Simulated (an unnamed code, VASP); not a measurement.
# Cross-check of AlIn2N3 between VASP and the unnamed code, part 2 of 2

One calculation is typed for both programs; each brings its own data sets. How far apart do they land? The cell is taken from a series of runs on this material, whose earlier steps may have relaxed, scaled, displaced or heated it; both programs get it as it stands.

VASP 6.6.1 and the unnamed code.

So far. Step 2 (VASP: single point, PBE): The run ends at a pressure of -0.16 GPa, with forces up to 0.0073 eV/Å.

### Step 5. VASP: single point, r2SCAN

Level of this step: r2SCAN; plane waves and PAW (Al, In_d, N) (VASP).

A single point takes one fixed geometry, so differences don't come from the geometry; what else differs is listed under the comparison.

File INCAR:

```
SYSTEM = AlIn2N3
PREC = Accurate
ENCUT = 660
EDIFF = 1E-06
NELM = 120
ISMEAR = 0
SIGMA = 0.01
LREAL = .FALSE.
ALGO = Normal
METAGGA = R2SCAN
LASPH = .TRUE.
NBANDS = 56
LORBIT = 11
LWAVE = .FALSE.
LCHARG = .FALSE.
ISIF = 2
GGA_COMPAT = .FALSE.
EFERMI = MIDGAP
LMIXTAU = .TRUE.
KPAR = 2
```

File POSCAR:

```
AlIn2N3
1.0
    5.1481021059     -2.9628729689      0.0000000000
    5.1481021059      2.9628729689      0.0000000000
    0.0000000000      0.0000000000      5.5000380000
Al In N
2 4 6
Direct
    0.3412430000      0.6587570000      0.9892180000
    0.6587570000      0.3412430000      0.4892180000
    0.9882950000      0.3354130000      0.9871210000
    0.6645870000      0.0117050000      0.9871210000
    0.0117050000      0.6645870000      0.4871210000
    0.3354130000      0.9882950000      0.4871210000
    0.9688550000      0.3329590000      0.3856370000
    0.6670410000      0.0311450000      0.3856370000
    0.0311450000      0.6670410000      0.8856370000
    0.3329590000      0.9688550000      0.8856370000
    0.3686430000      0.6313570000      0.3372660000
    0.6313570000      0.3686430000      0.8372660000
```

File KPOINTS:

```
Automatic mesh
0
Gamma
6 6 4
0 0 0
```

Potentials, in the order of the species: Al, In_d and N (PBE family, release 64).

Launch:

```
> mpirun -np 2 vasp_std
```

Numbers of over 12 decimals in the logs are rounded to 6 here.

The program printed:

```text
[banner, memory and clock lines left out]
running    2 mpi-ranks, on    1 nodes
[...]
|                                                                             |
|               ----> ADVICE to this user running VASP <----                  |
|                                                                             |
|     You enforced a specific xc type in the INCAR file but a different       |
|     [... a line on the potential file left out ...]
|     I HOPE YOU KNOW WHAT YOU ARE DOING!                                     |
|                                                                             |

 LDA part: xc-table for (None), standard interpolation
 POSCAR, INCAR and KPOINTS ok, starting setup
[...]
entering main loop
       N       E                     dE             d eps       ncg     rms          rms(c)
DAV:   1     0.108579184301E+04    0.10858E+04   -0.46870E+04  4448   0.243E+03
DAV:   2     0.625528854730E+02   -0.10232E+04   -0.97852E+03  4376   0.653E+02
DAV:   3    -0.176189819297E+03   -0.23874E+03   -0.22991E+03  5064   0.267E+02
DAV:   4    -0.199990957368E+03   -0.23801E+02   -0.23590E+02  6008   0.856E+01
[...]
DAV:  16    -0.166026512612E+03   -0.35884E-03   -0.27754E-04  5168   0.119E-01    0.692E-03
DAV:  17    -0.166026555905E+03   -0.43294E-04   -0.32529E-05  5992   0.415E-02    0.132E-02
DAV:  18    -0.166026556145E+03   -0.23942E-06   -0.36481E-06  4064   0.154E-02
   1 F= -.16602656E+03 E0= -.16602656E+03  d E =0.000000E+00
```

From OUTCAR (step 5):

```text
  Total       -4.2327655     -4.1972936     -4.3222440      0.0000000      0.0000000      0.0000000
  in kB      -40.4183815    -40.0796628    -41.2728057      0.0000000      0.0000000      0.0000000
  external PRESSURE =     -40.5902833 kB  Pullay stress =       0.0000000 kB

 POSITION                                       TOTAL-FORCE (eV/Angst)
 -----------------------------------------------------------------------------------
      5.14810      0.94075      5.44074        -0.000000      0.002799     -0.016343
      5.14810     -0.94075      2.69072        -0.000000     -0.002799     -0.016343
      6.81458     -1.93441      5.42920         0.001252     -0.001772     -0.002713
      3.48162     -1.93441      5.42920        -0.001252     -0.001772     -0.002713
      3.48162      1.93441      2.67918        -0.001252      0.001772     -0.002713
      6.81458      1.93441      2.67918         0.001252      0.001772     -0.002713
      6.70187     -1.88408      2.12102         0.016011     -0.007797     -0.003592
      3.59433     -1.88408      2.12102        -0.016011     -0.007797     -0.003592
      3.59433      1.88408      4.87104        -0.016011      0.007797     -0.003592
      6.70187      1.88408      4.87104         0.016011      0.007797     -0.003592
      5.14810      0.77839      1.85498        -0.000000      0.027467      0.028955
      5.14810     -0.77839      4.60499        -0.000000     -0.027467      0.028955
 -----------------------------------------------------------------------------------
    total drift:                                0.000000     -0.000000     -0.006081

  FREE ENERGIE OF THE ION-ELECTRON SYSTEM (eV)
  ---------------------------------------------------
  free  energy   TOTEN  =      -166.0265561448 eV

  energy  without entropy=     -166.0265561448  energy(sigma->0) =     -166.02655614

[... 1 part as in an earlier step ...]

[... 2 further parts left out ...]
[key lines of the parts left out:]
E-fermi :   6.5111
```

The run ends at a pressure of -4.06 GPa, with forces up to 0.040 eV/Å.

### Step 6. The unnamed code: single point, r2SCAN

The same cell, functional and mesh now go to the unnamed code, which takes its cutoff from its data sets.

The cell is taken from a series of runs on this material, whose earlier steps may have relaxed, scaled, displaced or heated it; both programs get it as it stands.

File input.yaml:

```yaml
crystal:
  lattice:
    - [5.1481021059, -2.9628729689, 0.0]
    - [5.1481021059, 2.9628729689, 0.0]
    - [0.0, 0.0, 5.500038]
  atoms:
    - { symbol: Al, position: [0.341243, 0.658757, 0.989218] }
    - { symbol: Al, position: [0.658757, 0.341243, 0.489218] }
    - { symbol: In, position: [0.988295, 0.335413, 0.987121] }
    - { symbol: In, position: [0.664587, 0.011705, 0.987121] }
    - { symbol: In, position: [0.011705, 0.664587, 0.487121] }
    - { symbol: In, position: [0.335413, 0.988295, 0.487121] }
    - { symbol: "N", position: [0.968855, 0.332959, 0.385637] }
    - { symbol: "N", position: [0.667041, 0.031145, 0.385637] }
    - { symbol: "N", position: [0.031145, 0.667041, 0.885637] }
    - { symbol: "N", position: [0.332959, 0.968855, 0.885637] }
    - { symbol: "N", position: [0.368643, 0.631357, 0.337266] }
    - { symbol: "N", position: [0.631357, 0.368643, 0.837266] }
kpoints:
  mp_grid: { grid: [6, 6, 4] }
  band_path:
    path:
      - [0.0, 0.0, 0.0]
      - [0.5, 0.5, 0.0]
      - [0.3328079, 0.6671921, 0.0]
      - [-0.3328079, 0.3328079, 0.0]
      - [0.0, 0.0, 0.5]
      - [-0.3328079, 0.3328079, 0.5]
      - [0.3328079, 0.6671921, 0.5]
      - [0.5, 0.5, 0.5]
    npoints: 1
hamiltonian:
  xc: r2scan
  pseudopotentials: { kind: paw, paw: { folder: soft_1 } }
scf:
  occupations: { method: fixed }
  n_extra_bands: 8
output:
  eigenvalues: true
  forces: true
  stress: true
```

Launch:

```
> dft run input.yaml --threads 2 --pin off --max-ram 92160MiB --backend cuda --events-out ev --progress --plain --runs-dir out --devices 1 --max-vram 13GiB
```

The program printed:

```text
[...]
GPUs: using 1 of 1 available (devices: 1).
[...]
GPU FFT provider: cuFFT
GPU libraries: cuBLAS 13.8.2, cuFFT 12.4.0, cuSOLVER 12.3.4
Crystal: 12 atoms, lattice volume = 167.786 Å³
Basis set: ecut = 500 eV, 4257 PW (Γ), exchange–correlation on 180×180×180 points (64 copies of the dense FFT grid, shifted against one another)
[...]
k-point 0: bands = [... 40 lower, 7.7952, 8.3374, 8.3757, 8.3866, 9.6085, 12.3014, 13.8171, 14.1648, ... 4 higher]
  k-point 1: bands = [... 40 lower, 7.9003, 7.9344, 8.2692, 8.2747, 10.7064, 12.3504, 14.2415, 14.5657, ... 4 higher]
  k-point 2: bands = [... 40 lower, 8.0631, 8.0631, 8.1621, 8.1621, 11.9395, 11.9395, 14.7917, 14.7917, ... 4 higher]
  k-point 38: bands = [... 40 lower, 7.3830, 7.3830, 7.6964, 7.6964, 12.8429, 12.8429, 13.2942, 13.2942, ... 4 higher]
[key lines of the parts left out:]
SCF converged after 9 iterations
Free energy (F): -25844.309354 eV
Fermi energy:    8.386600 eV
P = ⅓ Tr σ = -4.2727 GPa (-42.727 kbar)
```

It took 12 s on 1 × NVIDIA H100 80GB HBM3 (shared by up to 6 runs) with 2 threads of AMD EPYC 7R13 (Zen 3), shared host; peak memory 1.2 GiB.

### Step 7. Side by side

What differs besides the data sets and the points named for the pairs above, as far as they apply: VASP keeps PBE cores, the unnamed code makes them for the functional; fixed occupations in the unnamed code, narrow Gaussian smearing in VASP; the cutoff is 500 eV in the unnamed code and 660 eV in VASP. Total energies have different zeros and are not compared.

The two programs side by side:

| quantity | unnamed code | VASP | difference |
| --- | --- | --- | --- |
| pressure (GPa) | -4.27 | -4.06 | -0.21 |
| gap on the k mesh (eV) | 1.222 | 1.256 | -0.034 |

The largest component of a force difference here is 40 meV/Å. A gap on the mesh is an upper bound, since the band edges may lie between its points.

### Step 8. What came out

```yaml
difference_in_gap_on_the_k_mesh_single_point_pbe: 9.1e-4 eV
r_m_s_force_difference_single_point_pbe: 12 meV/Å
r_m_s_force_difference_single_point_r2scan: 20 meV/Å
```

The r.m.s. force difference is 20 meV/Å (single point, r2SCAN), beyond the 12 meV/Å picked in this series as the mark of a large difference. What causes the difference of the single point, r2SCAN pair stays open here. Such differences can come from data sets, numerical settings and the points named under the comparisons, not from the functional's error against experiment.

[Lines on the potential files, build, host, timing and source positions are cut from VASP's logs without a mark.]

[Logs are printed without paths, hosts, clocks, repeated set-up lines and the standing remarks that a program may print on its own settings, such as how far it seeks lower states.]

[Hosts, paths, dates, database ids (printed as entryN), source tags and the programs' standing remarks are cut or masked in the printed files.]

[VASP runs that did not converge can be left out without a line of their own.]
